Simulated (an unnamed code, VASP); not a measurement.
# WC: VASP beside the unnamed code, part 2 of 2

One calculation is typed for both programs; each brings its own data sets. How far apart do they land? The cell is taken from a series of runs on this material, whose earlier steps may have relaxed, scaled, displaced or heated it; both programs get it as it stands.

VASP 6.6.1 and the unnamed code.

So far: The starting structure; the unnamed code: zone-centre phonons, PBEsol.

## (3) VASP: zone-centre phonons, PBEsol

Level of this step: PBEsol; plane waves and PAW (W, C) (VASP).

The same cell, functional, mesh and smearing now go to VASP, with its own data sets.

Lines of VASP's logs that name or quote its potential files are left out.

Contents of INCAR:

```
SYSTEM = WC
PREC = Accurate
ENCUT = 600
EDIFF = 1E-08
NELM = 120
ISMEAR = 1
SIGMA = 0.2
LREAL = .FALSE.
ALGO = Normal
GGA = PS
NBANDS = 11
LASPH = .TRUE.
LORBIT = 11
LWAVE = .FALSE.
LCHARG = .FALSE.
ISIF = 2
IBRION = 8
GGA_COMPAT = .FALSE.
KPAR = 2
```

Contents of POSCAR:

```
WC
1.0
    0.0000000000      2.1508343011      2.1508343011
    2.1508343011      0.0000000000      2.1508343011
    2.1508343011      2.1508343011      0.0000000000
W C
1 1
Direct
    0.0000000000      0.0000000000      0.0000000000
    0.5000000000      0.5000000000      0.5000000000
```

Contents of KPOINTS:

```
Automatic mesh
0
Gamma
16 16 16
0 0 0
```

PAW data sets: W and C (PBE family, release 64).

Run with:

```bash
mpirun -np 2 vasp_std
```

Numbers of over 12 decimals in the logs are rounded to 6 here.

Log:

```text
[banner, memory and clock lines left out]
running    2 mpi-ranks, on    1 nodes
 distrk:  each k-point on    1 cores,    2 groups
 distr:  one band on    1 cores,    1 groups

 POSCAR found type information on POSCAR W C
 POSCAR found :  2 types and       2 ions
|                                                                             |
|               ----> ADVICE to this user running VASP <----                  |
|                                                                             |
|     You enforced a specific xc type in the INCAR file but a different       |
|     [... a line on the potential file left out ...]
|     I HOPE YOU KNOW WHAT YOU ARE DOING!                                     |
|                                                                             |

 LDA part: xc-table for (Slater+PW92), standard interpolation
 POSCAR, INCAR and KPOINTS ok, starting setup
 FFT: planning ... GRIDC
 FFT: planning ... GRID_SOFT
 FFT: planning ... GRID
 WAVECAR not read
 entering main loop
       N       E                     dE             d eps       ncg     rms          rms(c)
DAV:   1     0.279242406119E+02    0.27924E+02   -0.54458E+03  3190   0.927E+02
DAV:   2    -0.241669005789E+02   -0.52091E+02   -0.49424E+02  3651   0.211E+02
DAV:   3    -0.263842578936E+02   -0.22174E+01   -0.21831E+01  3929   0.363E+01
DAV:   4    -0.264004939585E+02   -0.16236E-01   -0.16198E-01  3523   0.354E+00
DAV:   5    -0.264005901628E+02   -0.96204E-04   -0.96181E-04  3831   0.243E-01    0.369E+01
DAV:   6    -0.231366563624E+02    0.32639E+01   -0.14976E+01  3678   0.241E+01    0.124E+01
DAV:   7    -0.230746548601E+02    0.62002E-01   -0.66324E-01  3310   0.657E+00    0.911E+00
DAV:   8    -0.230368769774E+02    0.37778E-01   -0.10439E-01  3559   0.235E+00    0.247E+00
DAV:   9    -0.230299120016E+02    0.69650E-02   -0.19970E-02  3418   0.910E-01    0.268E-01
DAV:  10    -0.230297753311E+02    0.13667E-03   -0.11264E-03  3788   0.289E-01    0.257E-01
DAV:  11    -0.230297562089E+02    0.19122E-04   -0.11452E-04  3633   0.741E-02    0.141E-02
DAV:  12    -0.230297522482E+02    0.39607E-05   -0.39222E-06  3610   0.135E-02    0.175E-02
DAV:  13    -0.230297518454E+02    0.40272E-06   -0.47116E-07  3663   0.647E-03    0.200E-03
DAV:  14    -0.230297518403E+02    0.51891E-08   -0.80289E-09  2392   0.804E-04
   1 F= -.23029752E+02 E0= -.23029674E+02  d E =-.234595E-03
 Linear response reoptimize wavefunctions to high precision
DAV:   1    -0.230297518617E+02   -0.21415E-07   -0.21117E-09  2578   0.302E-04
DAV:   2    -0.230297518617E+02   -0.20236E-10   -0.15937E-10  1940   0.133E-04
 Linear response DOF=           2
 Linear response progress:
  Degree of freedom:   1/  2
       N       E                     dE             d eps       ncg     rms          rms(c)
RMM:   1    -0.111251224605E+00   -0.11125E+00   -0.74707E-02 15339   0.197E+00
RMM:   2    -0.110321009462E+00    0.93022E-03   -0.23438E-03 11833   0.376E-01    0.143E-01
RMM:   3    -0.109831068036E+00    0.48994E-03   -0.19461E-04 12268   0.960E-02    0.797E-02
RMM:   4    -0.109721820105E+00    0.10925E-03   -0.31114E-04 12110   0.115E-01    0.117E-02
RMM:   5    -0.109748688884E+00   -0.26869E-04   -0.27155E-06 12832   0.125E-02    0.296E-03
RMM:   6    -0.109759446121E+00   -0.10757E-04   -0.57000E-08 12728   0.181E-03    0.843E-04
RMM:   7    -0.109760536684E+00   -0.10906E-05   -0.19866E-08 12486   0.790E-04    0.101E-04
RMM:   8    -0.109760145186E+00    0.39150E-06   -0.45205E-09 13029   0.109E-04    0.296E-05
RMM:   9    -0.109759919133E+00    0.22605E-06   -0.69818E-10 13095   0.332E-05    0.405E-06
RMM:  10    -0.109759922384E+00   -0.32510E-08    0.23108E-09 13281   0.153E-05    0.128E-06
 first order change of Fermi-energy   0.34677E-03
 force on displaced ion       1 direction 1 :  -9.032   0.000   0.000
 Linear response progress:
  Degree of freedom:   2/  2
       N       E                     dE             d eps       ncg     rms          rms(c)
RMM:   1    -0.123334496472E+00   -0.12333E+00    0.40880E-02 17558   0.213E+00
RMM:   2    -0.121462686448E+00    0.18718E-02   -0.31200E-03 11924   0.463E-01    0.181E-01
RMM:   3    -0.121644264624E+00   -0.18158E-03   -0.71542E-04 11099   0.170E-01    0.867E-02
RMM:   4    -0.122596991544E+00   -0.95273E-03   -0.46356E-04 11183   0.137E-01    0.185E-02
RMM:   5    -0.122601228014E+00   -0.42365E-05   -0.63171E-06 12481   0.205E-02    0.151E-03
RMM:   6    -0.122619566727E+00   -0.18339E-04   -0.23763E-07 12260   0.305E-03    0.553E-04
RMM:   7    -0.122615746166E+00    0.38206E-05    0.20772E-08 12650   0.560E-04    0.109E-04
RMM:   8    -0.122616908936E+00   -0.11628E-05    0.53335E-09 12537   0.132E-04    0.152E-05
RMM:   9    -0.122616933546E+00   -0.24610E-07    0.41002E-09 13064   0.282E-05    0.317E-06
RMM:  10    -0.122616953988E+00   -0.20442E-07   -0.70398E-10 12704   0.123E-05    0.441E-07
RMM:  11    -0.122616957539E+00   -0.35509E-08    0.12219E-09  9035   0.985E-06    0.192E-07
 first order change of Fermi-energy   0.17597E-03
 force on displaced ion       2 direction 1 :  -9.032   0.000   0.000
 Linear response finished
```

Parts of OUTCAR (step 3):

```text
ion  position               nearest neighbor table
   1  0.000  0.000  0.000-   2 2.15   2 2.15   2 2.15   2 2.15   2 2.15   2 2.15
   2  0.500  0.500  0.500-   1 2.15   1 2.15   1 2.15   1 2.15   1 2.15   1 2.15

  LATTYP: Found a face centered cubic cell.
 ALAT       =     4.3016686022

 Subroutine GETGRP returns: Found 48 space group operations
 (whereof 48 operations were pure point group operations)

The static configuration has the point symmetry O_h .

 Found    145 irreducible k-points:

   k-points           NKPTS =    145   k-points in BZ     NKDIM =    145   number of bands    NBANDS=     11

   dimension x,y,z NGX =    24 NGY =   24 NGZ =   24
   dimension x,y,z NGXF=    48 NGYF=   48 NGZF=   48

   ENCUT  =  600.0 eV  44.10 Ry    6.64 a.u.   6.08  6.08  6.08*2*pi/ulx,y,z

   NELECT =      10.0000    total number of electrons

 k-points in reciprocal lattice and weights: Automatic mesh
   0.00000000  0.00000000  0.00000000       0.000
   0.06250000  0.00000000  0.00000000       0.002
   0.12500000  0.00000000  0.00000000       0.002
   0.18750000  0.00000000  0.00000000       0.002
   0.25000000  0.00000000  0.00000000       0.002
   0.31250000  0.00000000  0.00000000       0.002
   0.37500000  0.00000000  0.00000000       0.002
   0.43750000  0.00000000  0.00000000       0.002
   0.50000000  0.00000000  0.00000000       0.001
[...]
-0.31250000  0.50000000  0.18750000       0.003
  -0.25000000  0.50000000  0.25000000       0.001

 average (electrostatic) potential at core
       1 -36.3459       2 -45.6298

  Total        1.6621924      1.6621924      1.6621924      0.0000000      0.0000000      0.0000000
  in kB      133.8261632    133.8261632    133.8261632      0.0000000      0.0000000      0.0000000
  external PRESSURE =     133.8261632 kB  Pullay stress =       0.0000000 kB

  energy-cutoff  :      600.00
  volume of cell :       19.90
      direct lattice vectors                 reciprocal lattice vectors
     0.000000000  2.150834301  2.150834301    -0.232467931  0.232467931  0.232467931
     2.150834301  0.000000000  2.150834301     0.232467931 -0.232467931  0.232467931
     2.150834301  2.150834301  0.000000000     0.232467931  0.232467931 -0.232467931

 POSITION                                       TOTAL-FORCE (eV/Angst)
 -----------------------------------------------------------------------------------
      0.00000      0.00000      0.00000        -0.000000     -0.000000     -0.000000
      2.15083      2.15083      2.15083         0.000000      0.000000      0.000000
 -----------------------------------------------------------------------------------
    total drift:                                0.000000     -0.000000      0.000000

 Eigenvectors and eigenvalues of the dynamical matrix
 ----------------------------------------------------

   1 f  =   13.992637 THz    87.918330 2PiTHz  466.744121 cm-1    57.868870 meV
             X         Y         Z           dx          dy          dz
      0.000000  0.000000  0.000000     0.239183    0.064167   -0.000000
      2.150834  2.150834  2.150834    -0.935763   -0.251043   -0.000000

   2 f  =   13.992637 THz    87.918330 2PiTHz  466.744121 cm-1    57.868870 meV
             X         Y         Z           dx          dy          dz
      0.000000  0.000000  0.000000     0.064167   -0.239183    0.000000
      2.150834  2.150834  2.150834    -0.251043    0.935763    0.000000

   3 f  =   13.992637 THz    87.918330 2PiTHz  466.744121 cm-1    57.868870 meV
             X         Y         Z           dx          dy          dz
      0.000000  0.000000  0.000000     0.000000    0.000000   -0.247640
      2.150834  2.150834  2.150834     0.000000    0.000000    0.968852

   4 f/i=    0.000049 THz     0.000305 2PiTHz    0.001621 cm-1     0.000201 meV
             X         Y         Z           dx          dy          dz
      0.000000  0.000000  0.000000     0.203531    0.081316    0.943736
      2.150834  2.150834  2.150834     0.052023    0.020784    0.241221

   5 f/i=    0.000049 THz     0.000305 2PiTHz    0.001621 cm-1     0.000201 meV
             X         Y         Z           dx          dy          dz
      0.000000  0.000000  0.000000     0.945568    0.039750   -0.207351
      2.150834  2.150834  2.150834     0.241689    0.010160   -0.052999

   6 f/i=    0.000049 THz     0.000305 2PiTHz    0.001621 cm-1     0.000201 meV
             X         Y         Z           dx          dy          dz
      0.000000  0.000000  0.000000     0.056122   -0.964615    0.071011
      2.150834  2.150834  2.150834     0.014345   -0.246557    0.018151

 ELASTIC MODULI CONTR FROM IONIC RELAXATION (kBar)
 Direction    XX          YY          ZZ          XY          YZ          ZX
 --------------------------------------------------------------------------------
 XX           0.0000      0.0000      0.0000      0.0000      0.0000      0.0000
 YY           0.0000      0.0000      0.0000      0.0000      0.0000      0.0000
 ZZ           0.0000      0.0000      0.0000      0.0000      0.0000      0.0000
 XY           0.0000      0.0000      0.0000      0.0000      0.0000      0.0000
 YZ           0.0000      0.0000      0.0000      0.0000      0.0000      0.0000
 ZX           0.0000      0.0000      0.0000      0.0000      0.0000      0.0000
 --------------------------------------------------------------------------------
```

## (4) Differences

Known differences besides the potentials themselves: VASP's run holds the zone centre alone; the data sets hold 18 valence electrons in the unnamed code (on its PAW soft_1 files) and 10 in VASP; the cutoff is 420 eV in the unnamed code and 600 eV in VASP; the unnamed code makes its cores anew for this functional, VASP keeps those of its PBE data sets. Total energies have different zeros and are not compared.

Both answers:

```csv
quantity,unnamed code,VASP,difference
optical mode 1 to 3 (cm⁻¹),455.3,466.7,-2.46 %
```

Modes are paired by rising frequency, not by their patterns, so a pair may set unlike modes beside each other; they are those without the splitting of longitudinal modes.

## (5) Results

```json
{
  "r.m.s. difference of the optical zone-centre modes, each program's sorted by frequency (zone-centre phonons, PBEsol)": "11 cm⁻¹",
  "difference in optical mode 1 to 3 (zone-centre phonons, PBEsol)": "-2.5 %"
}
```

What this shows: The r.m.s. difference of the optical zone-centre modes, each program's sorted by frequency is 11 cm⁻¹ (zone-centre phonons, PBEsol). The data sets hold unlike numbers of valence electrons (18 in the unnamed code and 10 in VASP), so part of the differences may come from the potentials. Among the rows given in per cent, the largest difference of the zone-centre phonons, PBEsol pair is in optical mode 1 to 3, -2.5 %. Such differences can come from data sets, numerical settings and the points named under the comparisons, not from the functional's error against experiment.

[Lines on the potential files, build, host, timing and source positions are cut from VASP's logs without a mark.]

[Logs are printed without paths, hosts, clocks, repeated set-up lines and the standing remarks that a program may print on its own settings, such as how far it seeks lower states.]

[Hosts, paths, dates, database ids (printed as entryN), source tags and the programs' standing remarks are cut or masked in the printed files.]

[VASP runs that did not converge can be left out without a line of their own.]
